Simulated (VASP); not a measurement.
# LaSi2Ru2 (I4/mmm) in VASP: reference runs

Reference runs on LaSi2Ru2: the cell as given.

Program: VASP 6.6.1. These are calculated values, not measurements. Logs are shortened: lines on timing, memory, paths and dates and some standing lists are left out, and cuts for length are marked.

**1. Starting point**

The structure is tetragonal, space group I4/mmm (No. 139). Conventional cell: a = 4.220 Å, b = 4.220 Å, c = 9.951 Å, α = 90.00°, β = 90.00°, γ = 90.00°. Around La (site symmetry 4/mmm) lie 8 Si at 3.23 Å and 8 Ru at 3.26 Å. Ru (site symmetry -4m2) is surrounded by 4 Si at 2.45 Å. Around Si (site symmetry 4mm) lie 4 Ru at 2.45 Å and 1 Si at 2.49 Å.

**2. Single point, PBE**

INCAR

```
  ALGO = Normal
  EDIFF = 1E-7
  ENCUT = 520
  GGA = PE
  ISIF = 2
  ISMEAR = -1
  LASPH = T
  LCHARG = T
  LELF = T
  LREAL = F
  LVHAR = T
  LWAVE = F
  NBANDS = 32
  NELM = 80
  PREC = Accurate
  SIGMA = 0.05
```

KPOINTS

```
k-points
0
Gamma
  9 9 9
```

POSCAR

```
LaSi2Ru2
1.0
   -2.1098000000      2.1098000000      4.9753000000
    2.1098000000     -2.1098000000      4.9753000000
    2.1098000000      2.1098000000     -4.9753000000
La Ru Si
1 2 2
Direct
    0.0000000000      0.0000000000      0.0000000000
    0.2500000000      0.7500000000      0.5000000000
    0.7500000000      0.2500000000      0.5000000000
    0.6250000000      0.6250000000      0.0000000000
    0.3750000000      0.3750000000      0.0000000000
```

Potentials or basis: VASP PAW PBE potentials, release 64 (La, Ru_pv, Si).

The run is started by

```console
cat potpaw_PBE.64/La/POTCAR potpaw_PBE.64/Ru_pv/POTCAR potpaw_PBE.64/Si/POTCAR > POTCAR
mpirun -np 1 vasp_std > vasp.out
```

OUTCAR:

```text
EDIFF = 1E-7
   ENCUT = 520
   GGA = PE
   ISIF = 2
   ISMEAR = -1
   LASPH = T
   LREAL = F
   NELM = 80
   PREC = Accurate

 ion  position               nearest neighbor table
   1  0.000  0.000  0.000-   4 3.23   4 3.23   4 3.23   5 3.23   4 3.23   5 3.23   5 3.23   5 3.23
                             2 3.26   3 3.26   3 3.26   2 3.26   3 3.26   2 3.26   2 3.26   3 3.26
   2  0.250  0.750  0.500-   5 2.45   4 2.45   5 2.45   4 2.45   3 2.98   3 2.98   3 2.98   3 2.98
                             1 3.26   1 3.26   1 3.26   1 3.26
   3  0.750  0.250  0.500-   5 2.45   4 2.45   5 2.45   4 2.45   2 2.98   2 2.98   2 2.98   2 2.98
                             1 3.26   1 3.26   1 3.26   1 3.26
   4  0.625  0.625  0.000-   2 2.45   3 2.45   2 2.45   3 2.45   5 2.49   1 3.23   1 3.23   1 3.23
                             1 3.23
   5  0.375  0.375  0.000-   2 2.45   3 2.45   2 2.45   3 2.45   4 2.49   1 3.23   1 3.23   1 3.23
                             1 3.23

  LATTYP: Found a body centered tetragonal cell.
 ALAT       =     4.2196000000
 C/A-ratio  =     2.3581856100

  Lattice vectors:

 A1 = (  -2.1098000000,   2.1098000000,   4.9753000000)
 A2 = (   2.1098000000,  -2.1098000000,   4.9753000000)
 A3 = (   2.1098000000,   2.1098000000,  -4.9753000000)

Analysis of symmetry for initial positions (statically):
=====================================================================
 Subroutine PRICEL returns:
 Original cell was already a primitive cell.

 Routine SETGRP: Setting up the symmetry group for a
 body centered tetragonal supercell.

 Subroutine GETGRP returns: Found 16 space group operations
 (whereof 16 operations were pure point group operations)
 out of a pool of 16 trial point group operations.

The static configuration has the point symmetry D_4h.

Analysis of symmetry for dynamics (positions and initial velocities):
=====================================================================
 Subroutine PRICEL returns:
 Original cell was already a primitive cell.

 Routine SETGRP: Setting up the symmetry group for a
 body centered tetragonal supercell.

 Subroutine GETGRP returns: Found 16 space group operations
 (whereof 16 operations were pure point group operations)
 out of a pool of 16 trial point group operations.

The dynamic configuration has the point symmetry D_4h.

 Subroutine INISYM returns: Found 16 space group operations
 (whereof 16 operations are pure point group operations),
[... 102 lines left out ...]
   EDIFF  = 0.1E-06   stopping-criterion for ELM
   LREAL  =      F    real-space projection
   EDIFFG = 0.1E-05   stopping-criterion for IOM
   NSW    =      0    number of steps for IOM
   IBRION =     -1    ionic relax: 0-MD 1-quasi-New 2-CG
   NFREE  =      0    steps in history (QN), initial steepest desc. (CG)
   ISIF   =      2    stress and relaxation
   ISYM   =      2    0-nonsym 1-usesym 2-fastsym
   POTIM  = 0.5000    time-step for ionic-motion
   TEBEG  =    0.0;   TEEND  =   0.0 temperature during run
   PSTRESS=    0.0 pullay stress
   NELECT =      47.0000    total number of electrons
   NUPDOWN=      -1.0000    fix difference up-down
   EMIN   =  10.00;   EMAX   =-10.00  energy-range for DOS
   EFERMI =   0.00;   METHOD = LEGACY
   ISMEAR =    -1;   SIGMA  =   0.05  broadening in eV -4-tet -1-fermi 0-gaus
   EFERMI_NEDOS =   21; number of points for ismear=-14 and -15
   IALGO  =     38    algorithm
   IMIX   =      4    mixing-type and parameters
     AMIX     =   0.40;   BMIX     =  1.00
     AMIX_MAG =   1.60;   BMIX_MAG =  1.00
  volume/ion in A,a.u.               =      17.72       119.56
  Fermi-wavevector in a.u.,A,eV,Ry     =   1.325318  2.504488 23.898203  1.756468
  Thomas-Fermi vector in A             =   2.454788
   LORBIT       =      0    0 simple, 1 ext, 2 COOP (PROOUT), +10 PAW based schemes
   GGA     = PE    functional components
   LHFCALC =     F    Hartree Fock is set to
   AEXX    =    0.0000 exact exchange contribution
   IVDW    =     0    specifies the selected vdW correction
   LEPSILON=     F    determine dielectric tensor
   LRPA    =     F    only Hartree local field effects (RPA)
 non-spin polarized calculation
  energy-cutoff  :      520.00
  volume of cell :       88.59
 maximum number of plane-waves:      2403
 NGX is ok and might be reduce to    48
   NGX = 21   NGY = 21   NGZ = 21

 number of electron      47.0000004 magnetization

 Free energy of the ion-electron system (eV)
  ---------------------------------------------------
  ext. energy  EPLUGINS =         0.00000000
  ---------------------------------------------------
  free energy    TOTEN  =       -38.37996739 eV

  energy without entropy =      -38.35367947  energy(sigma->0) =      -38.36682343

 E-fermi :   9.8880     XC(G=0): -11.6616

 val. band max:        9.8859751210   @ k =  -0.1111  -0.1111   0.1111
 cond. band min:       9.8913302536   @ k =   0.4444   0.3333   0.1111
 fundamental gap:      0.0053551327
 Fermi energy:         9.8879642626

 k-point     1 :       0.0000    0.0000    0.0000
  band No.  band energies     occupation
      1     -32.2946      2.00000
      2     -32.2946      2.00000
      3     -32.1169      2.00000
      4     -32.1124      2.00000
      5     -32.1124      2.00000
      6     -32.0732      2.00000
[... 829 lines left out ...]
     31      12.6958      0.00000
     32      12.7283      0.00000

 [... further k-points ...]

------------------------ aborting loop because EDIFF is reached ----------------------------------------

  FORCE on cell =-STRESS in cart. coord.  units (eV):
  Direction    XX          YY          ZZ          XY          YZ          ZX
  --------------------------------------------------------------------------------------
  -------------------------------------------------------------------------------------
  Total       -0.8522103     -0.8522103     -0.8397764      0.0000000     -0.0000000      0.0000000
  in kB      -15.4132952    -15.4132952    -15.1884139      0.0000000     -0.0000000      0.0000000
  external PRESSURE =     -15.3383348 kB  Pullay stress =       0.0000000 kB

 VOLUME and BASIS-vectors are now :
 -----------------------------------------------------------------------------
  energy-cutoff  :      520.00
  volume of cell :       88.59
      direct lattice vectors                 reciprocal lattice vectors
    -2.109800000  2.109800000  4.975300000     0.000000000  0.236989288  0.100496452
     2.109800000 -2.109800000  4.975300000     0.236989288  0.000000000  0.100496452
     2.109800000  2.109800000 -4.975300000     0.236989288  0.236989288  0.000000000

 POSITION                                       TOTAL-FORCE (eV/Angst)
 -----------------------------------------------------------------------------------
      0.00000      0.00000      0.00000         0.000000      0.000000      0.000000
      2.10980      0.00000      2.48765         0.000000      0.000000      0.000000
      0.00000      2.10980      2.48765         0.000000      0.000000      0.000000
      0.00000      0.00000      6.21913        -0.000000     -0.000000      1.510189
      0.00000      0.00000      3.73147         0.000000      0.000000     -1.510189
 -----------------------------------------------------------------------------------
    total drift:                                0.000000     -0.000000      0.000000

  FREE ENERGIE OF THE ION-ELECTRON SYSTEM (eV)
  ---------------------------------------------------
  free  energy   TOTEN  =       -38.3799673854 eV

  energy  without entropy=      -38.3536794723  energy(sigma->0) =      -38.36682343
```

stdout:

```text
POSCAR found type information on POSCAR LaRuSi
 POSCAR found :  3 types and       5 ions
 scaLAPACK will be used
 LDA part: xc-table for (Slater+PW92), standard interpolation
 POSCAR, INCAR and KPOINTS ok, starting setup
 FFT: planning ... GRIDC
 FFT: planning ... GRID_SOFT
 FFT: planning ... GRID
 WAVECAR not read
 entering main loop
```

It took 3.9 min on 1 thread of Intel Xeon 6975P-C (Granite Rapids), shared host; peak memory 0.48 GiB.

What came out:

```yaml
Free_energy: -38.3800 eV
Pressure: -1.5 GPa
Largest_force: 1.510 eV/Å
Band_gap_on_the_k_mesh: none (metal or under the smearing width)
```

Forces in eV/Å, atoms in the order of the input:
```
La   0.000  0.000  0.000
Ru   0.000  0.000  0.000
Ru   0.000  0.000  0.000
Si   0.000  0.000  1.510
Si   0.000  0.000 -1.510
```

Caveat: the cell's inner coordinates are idealised or old, which leaves forces on the atoms. Spin-orbit coupling is left out, which matters for the levels of La.
